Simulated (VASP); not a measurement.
# HgPt (P4/mmm) in VASP: a series of runs

Runs on HgPt. Level: PBEsol. Tasks: single point.

Everything below comes from runs of VASP 6.6.1. Logs are shortened: lines on timing, memory, paths and dates and some standing lists are left out, and cuts for length are marked.

### Step 1. The cell of the first run

The structure is tetragonal, space group P4/mmm (No. 123). Conventional cell: a = 2.855 Å, b = 2.855 Å, c = 3.731 Å, α = 90.00°, β = 90.00°, γ = 90.00°. Within 3.8 Å of Hg (site symmetry 4/mmm) lie 8 Pt at 2.75 Å and 6 Hg at 2.86 to 3.73 Å. Pt (site symmetry 4/mmm) has 8 Hg at 2.75 Å and 6 Pt at 2.86 to 3.73 Å within 3.8 Å.

### Step 2. Single point, PBEsol

INCAR reads:

```
SYSTEM = HgPt
PREC     = Accurate       ! precision mode
ENCUT    = 520            ! plane-wave cutoff, eV
EDIFF    = 1E-6           ! SCF threshold, eV
ISMEAR   = 0              ! smearing method
SIGMA    = 0.1            ! smearing width, eV
LREAL    = .FALSE.        ! projectors in reciprocal space
LASPH    = .TRUE.         ! aspherical terms in the spheres
NELM     = 60             ! most SCF steps
ALGO     = Fast           ! electronic algorithm
ISIF     = 2              ! what is computed and relaxed
LWAVE    = .FALSE.        ! write WAVECAR
LCHARG   = .TRUE.         ! write CHGCAR
GGA      = PS             ! functional
LELF     = .TRUE.         ! ELF
LVHAR    = .TRUE.       
NBANDS   = 18             ! bands
```

KPOINTS reads:

```
regular mesh
0
G
  14 14 12
  0 0 0
```

POSCAR reads:

```
HgPt
1.0
    2.8554314879      0.0000000000      0.0000000000
    0.0000000000      2.8554314879      0.0000000000
    0.0000000000      0.0000000000      3.7312673344
Hg Pt
1 1
Direct
    0.0000000000      0.0000000000      0.0000000000
    0.5000000000      0.5000000000      0.5000000000
```

Potentials or basis: VASP PAW PBE potentials, release 64 (Hg, Pt).

On the command line:

```bash
> cat potpaw_PBE.64/Hg/POTCAR potpaw_PBE.64/Pt/POTCAR > POTCAR
> mpirun -np 1 vasp_std > vasp.out
```

OUTCAR:

```text
SYSTEM = HgPt
   PREC = Accurate
   ENCUT = 520
   EDIFF = 1E-6
   ISMEAR = 0
   LREAL = .FALSE.
   LASPH = .TRUE.
   NELM = 60
   ISIF = 2
   GGA = PS

 ion  position               nearest neighbor table
   1  0.000  0.000  0.000-   2 2.75   2 2.75   2 2.75   2 2.75   2 2.75   2 2.75   2 2.75   2 2.75

   2  0.500  0.500  0.500-   1 2.75   1 2.75   1 2.75   1 2.75   1 2.75   1 2.75   1 2.75   1 2.75

  LATTYP: Found a simple tetragonal cell.
 ALAT       =     2.8554314879
 C/A-ratio  =     1.3067262689

  Lattice vectors:

 A1 = (   2.8554314879,   0.0000000000,   0.0000000000)
 A2 = (   0.0000000000,   2.8554314879,   0.0000000000)
 A3 = (   0.0000000000,   0.0000000000,   3.7312673344)

Analysis of symmetry for initial positions (statically):
=====================================================================
 Subroutine PRICEL returns:
 Original cell was already a primitive cell.

 Routine SETGRP: Setting up the symmetry group for a
 simple tetragonal supercell.

 Subroutine GETGRP returns: Found 16 space group operations
 (whereof 16 operations were pure point group operations)
 out of a pool of 16 trial point group operations.

The static configuration has the point symmetry D_4h.

Analysis of symmetry for dynamics (positions and initial velocities):
=====================================================================
 Subroutine PRICEL returns:
 Original cell was already a primitive cell.

 Routine SETGRP: Setting up the symmetry group for a
 simple tetragonal supercell.

 Subroutine GETGRP returns: Found 16 space group operations
 (whereof 16 operations were pure point group operations)
 out of a pool of 16 trial point group operations.

The dynamic configuration has the point symmetry D_4h.

 Subroutine INISYM returns: Found 16 space group operations
 (whereof 16 operations are pure point group operations),
 and found     1 'primitive' translations

----------------------------------------------------------------------------------------

                                     Primitive cell

  volume of cell :      30.4228

  direct lattice vectors                    reciprocal lattice vectors
     2.855431488  0.000000000  0.000000000     0.350209768  0.000000000  0.000000000
     0.000000000  2.855431488  0.000000000     0.000000000  0.350209768  0.000000000
     0.000000000  0.000000000  3.731267334     0.000000000  0.000000000  0.268005455

  length of vectors
     2.855431488  2.855431488  3.731267334     0.350209768  0.350209768  0.268005455

  position of ions in fractional coordinates (direct lattice)
     0.000000000  0.000000000  0.000000000
     0.500000000  0.500000000  0.500000000

  ion indices of the primitive-cell ions
   primitive index   ion index
                 1           1
                 2           2

----------------------------------------------------------------------------------------

 KPOINTS: regular mesh

Automatic generation of k-mesh.
 Grid dimensions read from file:
 generate k-points for:   14   14   12

 Generating k-lattice:

  Cartesian coordinates                     Fractional coordinates (reciprocal lattice)
     0.025014983  0.000000000  0.000000000     0.071428571  0.000000000  0.000000000
     0.000000000  0.025014983  0.000000000     0.000000000  0.071428571  0.000000000
     0.000000000  0.000000000  0.022333788     0.000000000  0.000000000  0.083333333

  Length of vectors
     0.025014983  0.025014983  0.022333788

  Shift w.r.t. Gamma in fractional coordinates (k-lattice)
     0.000000000  0.000000000  0.000000000

 Subroutine IBZKPT returns following result:
 ===========================================

 Found    252 irreducible k-points:

 Following reciprocal coordinates:
            Coordinates               Weight
  0.000000  0.000000  0.000000      1.000000
  0.071429  0.000000  0.000000      4.000000
  0.142857  0.000000  0.000000      4.000000
  0.214286  0.000000  0.000000      4.000000
  0.285714  0.000000  0.000000      4.000000
  0.357143  0.000000  0.000000      4.000000
[... 16 lines left out ...]
  0.285714  0.214286  0.000000      8.000000
  0.357143  0.214286  0.000000      8.000000
 [... further k-points ...]
   k-points           NKPTS =    252   k-points in BZ     NKDIM =    252   number of bands    NBANDS=     18
   number of dos      NEDOS =    301   number of ions     NIONS =      2
   total plane-waves  NPLWV =  16128
   dimension x,y,z NGX =    24 NGY =   24 NGZ =   28
   dimension x,y,z NGXF=    48 NGYF=   48 NGZF=   56
   ions per type =               1   1
   NGX,Y,Z   is equivalent  to a cutoff of  13.97, 13.97, 12.48 a.u.
   NGXF,Y,Z  is equivalent  to a cutoff of  27.95, 27.95, 24.95 a.u.
 SYSTEM =  HgPt
   PREC   = accura    normal or accurate (medium, high low for compatibility)
   ISTART =      0    job   : 0-new  1-cont  2-samecut
   ICHARG =      2    charge: 1-file 2-atom 10-const
   ISPIN  =      1    spin polarized calculation?
   LNONCOLLINEAR =      F non collinear calculations
   LSORBIT =      F    spin-orbit coupling
   LASPH  =      T    aspherical Exc in radial PAW
   ENCUT  =  520.0 eV  38.22 Ry    6.18 a.u.   5.31  5.31  6.94*2*pi/ulx,y,z
   NELM   =     60;   NELMIN=  2; NELMDL= -5     # of ELM steps
   EDIFF  = 0.1E-05   stopping-criterion for ELM
   LREAL  =      F    real-space projection
   EDIFFG = 0.1E-04   stopping-criterion for IOM
   NSW    =      0    number of steps for IOM
   IBRION =     -1    ionic relax: 0-MD 1-quasi-New 2-CG
   NFREE  =      0    steps in history (QN), initial steepest desc. (CG)
   ISIF   =      2    stress and relaxation
   ISYM   =      2    0-nonsym 1-usesym 2-fastsym
   POTIM  = 0.5000    time-step for ionic-motion
   TEBEG  =    0.0;   TEEND  =   0.0 temperature during run
   PSTRESS=    0.0 pullay stress
   NELECT =      22.0000    total number of electrons
   NUPDOWN=      -1.0000    fix difference up-down
   EMIN   =  10.00;   EMAX   =-10.00  energy-range for DOS
   EFERMI =   0.00;   METHOD = LEGACY
   ISMEAR =     0;   SIGMA  =   0.10  broadening in eV -4-tet -1-fermi 0-gaus
   EFERMI_NEDOS =   21; number of points for ismear=-14 and -15
   IALGO  =     68    algorithm
   IMIX   =      4    mixing-type and parameters
     AMIX     =   0.40;   BMIX     =  1.00
     AMIX_MAG =   1.60;   BMIX_MAG =  1.00
  volume/ion in A,a.u.               =      15.21       102.65
  Fermi-wavevector in a.u.,A,eV,Ry     =   1.469431  2.776821 29.378061  2.159227
  Thomas-Fermi vector in A             =   2.584809
   LORBIT       =      0    0 simple, 1 ext, 2 COOP (PROOUT), +10 PAW based schemes
   GGA     = PS    functional components
   LHFCALC =     F    Hartree Fock is set to
   AEXX    =    0.0000 exact exchange contribution
   IVDW    =     0    specifies the selected vdW correction
   LEPSILON=     F    determine dielectric tensor
   LRPA    =     F    only Hartree local field effects (RPA)
 non-spin polarized calculation
 RMM-DIIS sequential band-by-band and
 Gauss-broadening in eV      SIGMA  =   0.10
  energy-cutoff  :      520.00
  volume of cell :       30.42
 maximum number of plane-waves:       840
 NGX is ok and might be reduce to    24
   NGX = 11   NGY = 11   NGZ = 13

 number of electron      22.0000006 magnetization

 Free energy of the ion-electron system (eV)
  ---------------------------------------------------
  ext. energy  EPLUGINS =         0.00000000
  ---------------------------------------------------
  free energy    TOTEN  =        -7.17335781 eV

  energy without entropy =       -7.17121968  energy(sigma->0) =       -7.17228875

 E-fermi :   8.9294     XC(G=0): -13.5630

 val. band max:        8.8870530811   @ k =   0.5000   0.2857   0.1667
 cond. band min:       8.9645702818   @ k =   0.5000   0.4286   0.0833
 fundamental gap:      0.0775172007
 Fermi energy:         8.9294128741

 k-point     1 :       0.0000    0.0000    0.0000
  band No.  band energies     occupation
      1      -2.9964      2.00000
      2      -0.8144      2.00000
      3      -0.6579      2.00000
      4       1.3195      2.00000
      5       1.3195      2.00000
      6       2.1976      2.00000
[... 10 lines left out ...]
     17      25.9761      0.00000
     18      27.3803      0.00000

 k-point     2 :       0.0714    0.0000    0.0000
  band No.  band energies     occupation
      1      -2.8703      2.00000
      2      -0.7546      2.00000
      3      -0.5885      2.00000
      4       1.2694      2.00000
      5       1.3446      2.00000
      6       2.1504      2.00000
[... 10 lines left out ...]
     17      26.2763      0.00000
     18      26.8920      0.00000

 k-point     3 :       0.1429    0.0000    0.0000
  band No.  band energies     occupation
      1      -2.5039      2.00000
      2      -0.6135      2.00000
      3      -0.3549      2.00000
      4       1.1318      2.00000
      5       1.4168      2.00000
      6       2.0207      2.00000
[... 10 lines left out ...]
     17      25.4764      0.00000
     18      26.9731      0.00000

 k-point     4 :       0.2143    0.0000    0.0000
  band No.  band energies     occupation
      1      -1.9402      2.00000
      2      -0.4169      2.00000
      3       0.0354      2.00000
      4       0.9395      2.00000
      5       1.5251      2.00000
      6       1.8388      2.00000
[... 10 lines left out ...]
     17      24.6071      0.00000
     18      26.8073      0.00000

 k-point     5 :       0.2857    0.0000    0.0000
  band No.  band energies     occupation
      1      -1.2800      2.00000
      2      -0.1444      2.00000
      3       0.5334      2.00000
      4       0.7346      2.00000
      5       1.6442      2.00000
      6       1.6519      2.00000
[... 10 lines left out ...]
     17      24.5683      0.00000
     18      26.3649      0.00000

 k-point     6 :       0.3571    0.0000    0.0000
  band No.  band energies     occupation
      1      -0.7239      2.00000
      2       0.2403      2.00000
      3       0.5570      2.00000
      4       1.1064      2.00000
      5       1.4749      2.00000
      6       1.7730      2.00000
[... 10 lines left out ...]
     17      23.5287      0.00000
     18      25.7351      0.00000

 k-point     7 :       0.4286    0.0000    0.0000
  band No.  band energies     occupation
      1      -0.4243      2.00000
      2       0.4377      2.00000
      3       0.6320      2.00000
      4       1.3608      2.00000
      5       1.6995      2.00000
      6       1.8613      2.00000
[... 10 lines left out ...]
     17      24.9432      0.00000
     18      25.0324      0.00000

 k-point     8 :       0.5000    0.0000    0.0000
  band No.  band energies     occupation
      1      -0.3360      2.00000
      2       0.3958      2.00000
      3       0.7901      2.00000
      4       1.3206      2.00000
      5       1.8938      2.00000
      6       2.0012      2.00000
[... 10 lines left out ...]
     17      24.7673      0.00000
     18      25.9295      0.00000
[... 229 lines left out ...]
     17      23.4620      0.00000
     18      24.7916      0.00000

 k-point    20 :       0.4286    0.1429    0.0000
  band No.  band energies     occupation
      1       0.0331      2.00000
      2       0.2842      2.00000
      3       0.4460      2.00000
      4       0.6198      2.00000
      5       1.2024      2.00000
      6       2.6785      2.00000
[... 10 lines left out ...]
     17      21.8412      0.00000
     18      23.7680      0.00000

 k-point    21 :       0.5000    0.1429    0.0000
  band No.  band energies     occupation
      1       0.2138      2.00000
      2       0.2413      2.00000
      3       0.4040      2.00000
      4       0.6195      2.00000
      5       1.1850      2.00000
      6       3.0981      2.00000
[... 10 lines left out ...]
     17      22.1045      0.00000
     18      23.2382      0.00000

 k-point    22 :       0.2143    0.2143    0.0000
  band No.  band energies     occupation
      1      -1.0202      2.00000
      2       0.1655      2.00000
      3       0.3131      2.00000
      4       0.6232      2.00000
      5       1.1618      2.00000
      6       1.5407      2.00000
[... 10 lines left out ...]
     17      25.4591      0.00000
     18      26.0849      0.00000

 k-point    23 :       0.2857    0.2143    0.0000
  band No.  band energies     occupation
      1      -0.5691      2.00000
      2       0.2711      2.00000
      3       0.4273      2.00000
      4       0.6680      2.00000
      5       0.9781      2.00000
      6       1.6874      2.00000
[... 10 lines left out ...]
     17      24.6688      0.00000
     18      24.7660      0.00000

 k-point    24 :       0.3571    0.2143    0.0000
  band No.  band energies     occupation
      1      -0.2727      2.00000
      2       0.2486      2.00000
      3       0.3523      2.00000
      4       0.8063      2.00000
      5       0.8212      2.00000
      6       2.3746      2.00000
[... 10 lines left out ...]
     17      23.1626      0.00000
     18      23.4878      0.00000

 [... further k-points ...]

------------------------ aborting loop because EDIFF is reached ----------------------------------------

  FORCE on cell =-STRESS in cart. coord.  units (eV):
  Direction    XX          YY          ZZ          XY          YZ          ZX
  --------------------------------------------------------------------------------------
  -------------------------------------------------------------------------------------
  Total        6.0899931      6.0899931      6.1939018      0.0000000      0.0000000      0.0000000
  in kB      320.7210987    320.7210987    326.1933032      0.0000000      0.0000000      0.0000000
  external PRESSURE =     322.5451669 kB  Pullay stress =       0.0000000 kB

 VOLUME and BASIS-vectors are now :
 -----------------------------------------------------------------------------
  energy-cutoff  :      520.00
  volume of cell :       30.42
      direct lattice vectors                 reciprocal lattice vectors
     2.855431488  0.000000000  0.000000000     0.350209768  0.000000000  0.000000000
     0.000000000  2.855431488  0.000000000     0.000000000  0.350209768  0.000000000
     0.000000000  0.000000000  3.731267334     0.000000000  0.000000000  0.268005455

 POSITION                                       TOTAL-FORCE (eV/Angst)
 -----------------------------------------------------------------------------------
      0.00000      0.00000      0.00000         0.000000      0.000000      0.000000
      1.42772      1.42772      1.86563         0.000000      0.000000      0.000000
 -----------------------------------------------------------------------------------
    total drift:                                0.000000      0.000000     -0.000000

  FREE ENERGIE OF THE ION-ELECTRON SYSTEM (eV)
  ---------------------------------------------------
  free  energy   TOTEN  =        -7.1733578117 eV

  energy  without entropy=       -7.1712196828  energy(sigma->0) =       -7.17228875
```

It took 81 s on 1 thread of Oxide Virtual Turin-like, shared host; peak memory 0.22 GiB.

Results:

```yaml
Free_energy: -7.1734 eV
Pressure: 32.3 GPa
Band_gap_on_the_k_mesh: zero (bands 11 and 12 overlap by 4.24 eV)
```

Caveat: the cell stands under pressure; the PAW data sets were made with another functional, which shifts forces and pressure a little; spin-orbit coupling is left out, which moves the levels of the heavy elements.

(Part 1 of 2 ends here.)

The gap in the log of VASP goes by the Fermi energy; the results here count the filled bands.